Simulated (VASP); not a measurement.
# LiRh (P-6m2) in VASP: notebook

The runs below take LiRh through single point, relaxation of shape and atoms at fixed volume, with PBEsol.

All numbers are computed with VASP 6.6.1; they aren't measurements. Logs are shortened: lines on timing, memory, paths and dates and some standing lists are left out, and cuts for length are marked.

## (1) The cell of the first run

The structure is hexagonal, space group P-6m2 (No. 187). The conventional cell has a = 2.626 Å, b = 2.626 Å, c = 4.326 Å, α = 90.00°, β = 90.00°, γ = 120.00°. Within 3.5 Å of Li (site symmetry -6m2) lie 6 Li at 2.63 Å and 6 Rh at 2.64 Å. Within 3.5 Å of Rh (site symmetry -6m2) lie 6 Rh at 2.63 Å and 6 Li at 2.64 Å.

## (2) Single point, PBEsol

Contents of INCAR:

```
PREC = Accurate ; ENCUT = 520
EDIFF = 1E-6 ; ISMEAR = 0
SIGMA = 0.1 ; LREAL = F
LASPH = T ; NELM = 100
ALGO = Normal ; ISIF = 2
LWAVE = F ; LCHARG = F
GGA = PS ; NBANDS = 16
```

Contents of KPOINTS:

```
regular mesh
0
Gamma
  18 18 10
```

Contents of POSCAR:

```
LiRh
1.0
    2.6256578412      0.0000000000      0.0000000000
   -1.3128289206      2.2738863921      0.0000000000
    0.0000000000      0.0000000000      4.3259966125
Li Rh
1 1
Direct
    0.0000000000      0.0000000000      0.5000000000
    0.6666666667      0.3333333333      0.0000000000
```

Potentials or basis: VASP PAW PBE potentials, release 64 (Li_sv, Rh_pv).

On the command line:

```
cat potpaw_PBE.64/Li_sv/POTCAR potpaw_PBE.64/Rh_pv/POTCAR > POTCAR
mpirun -np 1 vasp_std > vasp.out
```

OUTCAR:

```text
PREC = Accurate
   ENCUT = 520
   EDIFF = 1E-6
   ISMEAR = 0
   LREAL = F
   LASPH = T
   NELM = 100
   ISIF = 2
   GGA = PS

 ion  position               nearest neighbor table
   1  0.000  0.000  0.500-   2 2.64   2 2.64   2 2.64   2 2.64   2 2.64   2 2.64
   2  0.667  0.333  0.000-   1 2.64   1 2.64   1 2.64   1 2.64   1 2.64   1 2.64

  LATTYP: Found a hexagonal cell.
 ALAT       =     2.6256578412
 C/A-ratio  =     1.6475858144

  Lattice vectors:

 A1 = (   2.6256578412,   0.0000000000,   0.0000000000)
 A2 = (  -1.3128289206,   2.2738863921,   0.0000000000)
 A3 = (   0.0000000000,   0.0000000000,   4.3259966125)

Analysis of symmetry for initial positions (statically):
=====================================================================
 Subroutine PRICEL returns:
 Original cell was already a primitive cell.

 Routine SETGRP: Setting up the symmetry group for a
 hexagonal supercell.

 Subroutine GETGRP returns: Found 12 space group operations
 (whereof 12 operations were pure point group operations)
 out of a pool of 24 trial point group operations.

The static configuration has the point symmetry D_3h.

Analysis of symmetry for dynamics (positions and initial velocities):
=====================================================================
 Subroutine PRICEL returns:
 Original cell was already a primitive cell.

 Routine SETGRP: Setting up the symmetry group for a
 hexagonal supercell.

 Subroutine GETGRP returns: Found 12 space group operations
 (whereof 12 operations were pure point group operations)
 out of a pool of 24 trial point group operations.

The dynamic configuration has the point symmetry D_3h.

 Subroutine INISYM returns: Found 12 space group operations
 (whereof 12 operations are pure point group operations),
 and found     1 'primitive' translations

----------------------------------------------------------------------------------------

                                     Primitive cell

  volume of cell :      25.8281

  direct lattice vectors                    reciprocal lattice vectors
     2.625657841  0.000000000  0.000000000     0.380856936  0.219887854  0.000000000
    -1.312828921  2.273886392  0.000000000     0.000000000  0.439775709  0.000000000
     0.000000000  0.000000000  4.325996613     0.000000000  0.000000000  0.231160606

  length of vectors
     2.625657841  2.625657841  4.325996613     0.439775709  0.439775709  0.231160606

  position of ions in fractional coordinates (direct lattice)
     0.000000000  0.000000000  0.500000000
     0.666666667  0.333333333  0.000000000

  ion indices of the primitive-cell ions
   primitive index   ion index
                 1           1
                 2           2

----------------------------------------------------------------------------------------

 KPOINTS: regular mesh

Automatic generation of k-mesh.
 Grid dimensions read from file:
 generate k-points for:   18   18   10

 Generating k-lattice:

  Cartesian coordinates                     Fractional coordinates (reciprocal lattice)
     0.021158719  0.012215992  0.000000000     0.055555556  0.000000000  0.000000000
     0.000000000  0.024431984  0.000000000     0.000000000  0.055555556  0.000000000
     0.000000000  0.000000000  0.023116061     0.000000000  0.000000000  0.100000000

  Length of vectors
     0.024431984  0.024431984  0.023116061

  Shift w.r.t. Gamma in fractional coordinates (k-lattice)
     0.000000000  0.000000000  0.000000000

 Subroutine IBZKPT returns following result:
 ===========================================

 Found    222 irreducible k-points:

 Following reciprocal coordinates:
            Coordinates               Weight
  0.000000  0.000000  0.000000      1.000000
  0.055556 -0.000000  0.000000      6.000000
  0.111111 -0.000000  0.000000      6.000000
  0.166667  0.000000  0.000000      6.000000
  0.222222 -0.000000  0.000000      6.000000
  0.277778  0.000000  0.000000      6.000000
[... 16 lines left out ...]
  0.333333  0.111111  0.000000     12.000000
  0.388889  0.111111  0.000000     12.000000
 [... further k-points ...]
   k-points           NKPTS =    222   k-points in BZ     NKDIM =    222   number of bands    NBANDS=     16
   number of dos      NEDOS =    301   number of ions     NIONS =      2
   total plane-waves  NPLWV =  12800
   dimension x,y,z NGX =    20 NGY =   20 NGZ =   32
   dimension x,y,z NGXF=    40 NGYF=   40 NGZF=   64
   ions per type =               1   1
   NGX,Y,Z   is equivalent  to a cutoff of  12.66, 12.66, 12.30 a.u.
   NGXF,Y,Z  is equivalent  to a cutoff of  25.33, 25.33, 24.59 a.u.
 SYSTEM =  unknown system
   PREC   = accura    normal or accurate (medium, high low for compatibility)
   ISTART =      0    job   : 0-new  1-cont  2-samecut
   ICHARG =      2    charge: 1-file 2-atom 10-const
   ISPIN  =      1    spin polarized calculation?
   LNONCOLLINEAR =      F non collinear calculations
   LSORBIT =      F    spin-orbit coupling
   LASPH  =      T    aspherical Exc in radial PAW
   ENCUT  =  520.0 eV  38.22 Ry    6.18 a.u.   4.88  4.88  8.04*2*pi/ulx,y,z
   NELM   =    100;   NELMIN=  2; NELMDL= -5     # of ELM steps
   EDIFF  = 0.1E-05   stopping-criterion for ELM
   LREAL  =      F    real-space projection
   EDIFFG = 0.1E-04   stopping-criterion for IOM
   NSW    =      0    number of steps for IOM
   IBRION =     -1    ionic relax: 0-MD 1-quasi-New 2-CG
   NFREE  =      0    steps in history (QN), initial steepest desc. (CG)
   ISIF   =      2    stress and relaxation
   ISYM   =      2    0-nonsym 1-usesym 2-fastsym
   POTIM  = 0.5000    time-step for ionic-motion
   TEBEG  =    0.0;   TEEND  =   0.0 temperature during run
   PSTRESS=    0.0 pullay stress
   NELECT =      18.0000    total number of electrons
   NUPDOWN=      -1.0000    fix difference up-down
   EMIN   =  10.00;   EMAX   =-10.00  energy-range for DOS
   EFERMI =   0.00;   METHOD = LEGACY
   ISMEAR =     0;   SIGMA  =   0.10  broadening in eV -4-tet -1-fermi 0-gaus
   EFERMI_NEDOS =   21; number of points for ismear=-14 and -15
   IALGO  =     38    algorithm
   IMIX   =      4    mixing-type and parameters
     AMIX     =   0.40;   BMIX     =  1.00
     AMIX_MAG =   1.60;   BMIX_MAG =  1.00
  volume/ion in A,a.u.               =      12.91        87.15
  Fermi-wavevector in a.u.,A,eV,Ry     =   1.451447  2.742838 28.663389  2.106700
  Thomas-Fermi vector in A             =   2.568943
   LORBIT       =      0    0 simple, 1 ext, 2 COOP (PROOUT), +10 PAW based schemes
   GGA     = PS    functional components
   LHFCALC =     F    Hartree Fock is set to
   AEXX    =    0.0000 exact exchange contribution
   IVDW    =     0    specifies the selected vdW correction
   LEPSILON=     F    determine dielectric tensor
   LRPA    =     F    only Hartree local field effects (RPA)
 non-spin polarized calculation
 Gauss-broadening in eV      SIGMA  =   0.10
  energy-cutoff  :      520.00
  volume of cell :       25.83
 maximum number of plane-waves:       711
 NGX is ok and might be reduce to    20
   NGX =  9   NGY =  9   NGZ = 17

 number of electron      18.0000009 magnetization

 Free energy of the ion-electron system (eV)
  ---------------------------------------------------
  ext. energy  EPLUGINS =         0.00000000
  ---------------------------------------------------
  free energy    TOTEN  =       -10.37999647 eV

  energy without entropy =      -10.37393583  energy(sigma->0) =      -10.37696615

 E-fermi :   6.7516     XC(G=0): -11.5114

 val. band max:        6.7490285756   @ k =   0.1111   0.1111   0.1000
 cond. band min:       6.7539327064   @ k =   0.1111   0.1111   0.0000
 fundamental gap:      0.0049041308
 Fermi energy:         6.7516233280

 k-point     1 :       0.0000    0.0000    0.0000
  band No.  band energies     occupation
      1     -38.9495      2.00000
      2     -38.9132      2.00000
      3     -38.9132      2.00000
      4     -37.7941      2.00000
      5       0.6635      2.00000
      6       3.0356      2.00000
[... 8 lines left out ...]
     15      25.4564      0.00000
     16      27.7885      0.00000

 k-point     2 :       0.0556   -0.0000    0.0000
  band No.  band energies     occupation
      1     -38.9463      2.00000
      2     -38.9355      2.00000
      3     -38.9184      2.00000
      4     -37.7918      2.00000
      5       0.7809      2.00000
      6       3.0811      2.00000
[... 8 lines left out ...]
     15      25.0805      0.00000
     16      27.8834      0.00000

 k-point     3 :       0.1111   -0.0000    0.0000
  band No.  band energies     occupation
      1     -38.9996      2.00000
      2     -38.9374      2.00000
      3     -38.9334      2.00000
      4     -37.7853      2.00000
      5       1.1154      2.00000
      6       3.2111      2.00000
[... 8 lines left out ...]
     15      25.2802      0.00000
     16      27.8497      0.00000

 k-point     4 :       0.1667    0.0000    0.0000
  band No.  band energies     occupation
      1     -39.0970      2.00000
      2     -38.9563      2.00000
      3     -38.9236      2.00000
      4     -37.7755      2.00000
      5       1.6006      2.00000
      6       3.3825      2.00000
[... 8 lines left out ...]
     15      25.7911      0.00000
     16      26.5132      0.00000
[... 324 lines left out ...]
 k-point    22 :       0.2778    0.1111    0.0000
  band No.  band energies     occupation
      1     -39.4511      2.00000
      2     -39.0844      2.00000
      3     -38.8671      2.00000
      4     -37.7361      2.00000
      5       2.5073      2.00000
      6       3.6194      2.00000
[... 8 lines left out ...]
     15      22.0658      0.00000
     16      25.1512      0.00000

 k-point    23 :       0.3333    0.1111    0.0000
  band No.  band energies     occupation
      1     -39.5313      2.00000
      2     -39.1131      2.00000
      3     -38.8540      2.00000
      4     -37.7272      2.00000
      5       2.2982      2.00000
      6       3.3853      2.00000
[... 8 lines left out ...]
     15      20.8690      0.00000
     16      23.5347      0.00000

 k-point    24 :       0.3889    0.1111    0.0000
  band No.  band energies     occupation
      1     -39.5833      2.00000
      2     -39.1318      2.00000
      3     -38.8455      2.00000
      4     -37.7214      2.00000
      5       2.1529      2.00000
      6       3.2431      2.00000
[... 8 lines left out ...]
     15      19.8912      0.00000
     16      22.3258      0.00000

 [... further k-points ...]

------------------------ aborting loop because EDIFF is reached ----------------------------------------

  FORCE on cell =-STRESS in cart. coord.  units (eV):
  Direction    XX          YY          ZZ          XY          YZ          ZX
  --------------------------------------------------------------------------------------
  -------------------------------------------------------------------------------------
  Total       -0.0155275     -0.0155275      0.0067923      0.0000000     -0.0000000     -0.0000000
  in kB       -0.9632065     -0.9632065      0.4213391      0.0000000     -0.0000000     -0.0000000
  external PRESSURE =      -0.5016913 kB  Pullay stress =       0.0000000 kB

 VOLUME and BASIS-vectors are now :
 -----------------------------------------------------------------------------
  energy-cutoff  :      520.00
  volume of cell :       25.83
      direct lattice vectors                 reciprocal lattice vectors
     2.625657841  0.000000000  0.000000000     0.380856936  0.219887854  0.000000000
    -1.312828921  2.273886392  0.000000000     0.000000000  0.439775709  0.000000000
     0.000000000  0.000000000  4.325996613     0.000000000  0.000000000  0.231160606

 POSITION                                       TOTAL-FORCE (eV/Angst)
 -----------------------------------------------------------------------------------
      0.00000      0.00000      2.16300         0.000000      0.000000      0.000000
      1.31283      0.75796      0.00000        -0.000000      0.000000      0.000000
 -----------------------------------------------------------------------------------
    total drift:                                0.000000     -0.000000      0.000000

  FREE ENERGIE OF THE ION-ELECTRON SYSTEM (eV)
  ---------------------------------------------------
  free  energy   TOTEN  =       -10.3799964664 eV

  energy  without entropy=      -10.3739358257  energy(sigma->0) =      -10.37696615
```

It took 74 s on 1 thread of Intel Xeon 8259CL, shared host; peak memory 0.21 GiB.

Results:

| Quantity | Value |
| --- | --- |
| Free energy | -10.3800 eV |
| Band gap on the k mesh | zero (bands 9 and 10 overlap by 1.89 eV) |

Caveat: the cutoff is under 1.25 times the usual one of these potentials, so pressure, stress and relaxed cells hold a basis-set (Pulay) error; the PAW data sets were made with another functional, which shifts forces and pressure a little.

## (3) Single point, PBEsol (13.30 Å³/atom)

This run uses another cell than the first one, of 13.30 Å³/atom.

Contents of INCAR:

```
SYSTEM = LiRh
PREC     = Accurate       ! precision mode
ENCUT    = 520            ! plane-wave cutoff, eV
EDIFF    = 1E-7           ! SCF threshold, eV
ISMEAR   = 0              ! smearing method
SIGMA    = 0.1            ! smearing width, eV
LREAL    = .False.        ! projectors in reciprocal space
LASPH    = .True.         ! aspherical terms in the spheres
NELM     = 100            ! most SCF steps
ALGO     = Fast           ! electronic algorithm
ISIF     = 2              ! what is computed and relaxed
LWAVE    = .False.        ! write WAVECAR
LCHARG   = .False.        ! write CHGCAR
GGA      = PS             ! functional
NBANDS   = 16             ! bands
```

Contents of KPOINTS:

```
Automatic mesh
0
Gamma
  18 18 10
  0 0 0
```

Contents of POSCAR:

```
LiRh
1.0
    2.6434420701      0.0000000000      0.0000000000
   -1.3217210351      2.2892879862      0.0000000000
    0.0000000000      0.0000000000      4.3960241210
Li Rh
1 1
Direct
    0.0000000000      0.0000000000      0.5000000000
    0.6666666667      0.3333333333      0.0000000000
```

Potentials or basis: VASP PAW PBE potentials, release 64 (Li_sv, Rh_pv).

On the command line:

```
cat potpaw_PBE.64/Li_sv/POTCAR potpaw_PBE.64/Rh_pv/POTCAR > POTCAR
mpirun -np 1 vasp_std > vasp.out
```

Wall time 2.9 min (1 thread of Intel Xeon 8259CL, shared host); peak memory 0.21 GiB.

It converged, with:

```yaml
Free_energy: -10.3730 eV
Band_gap_on_the_k_mesh: zero (bands 9 and 10 overlap by 1.81 eV)
```

Levels at points of the mesh, in eV from the Fermi level:
| k point | band 6 | band 7 | band 8 | band 9 | band 10 | band 11 | band 12 | band 13 |
| --- | --- | --- | --- | --- | --- | --- | --- | --- |
| (0.00, 0.00, 0.00) | -3.63 | -2.11 | -2.11 | 0.30 | 0.30 | 0.58 | 7.28 | 17.63 |
| (0.50, 0.00, 0.00) | -3.58 | -1.93 | -0.41 | 1.55 | 1.57 | 4.85 | 7.92 | 10.10 |
| (0.00, 0.00, 0.50) | -2.51 | -2.10 | -2.10 | -2.07 | 0.27 | 0.27 | 11.73 | 14.38 |
| (0.50, 0.00, 0.50) | -3.73 | -0.73 | -0.49 | 1.57 | 1.79 | 2.39 | 8.34 | 8.48 |

Caveat: the cutoff is under 1.25 times the usual one of these potentials, so pressure, stress and relaxed cells hold a basis-set (Pulay) error; the PAW data sets were made with another functional, which shifts forces and pressure a little.

(Part 1 of 2 ends here.)
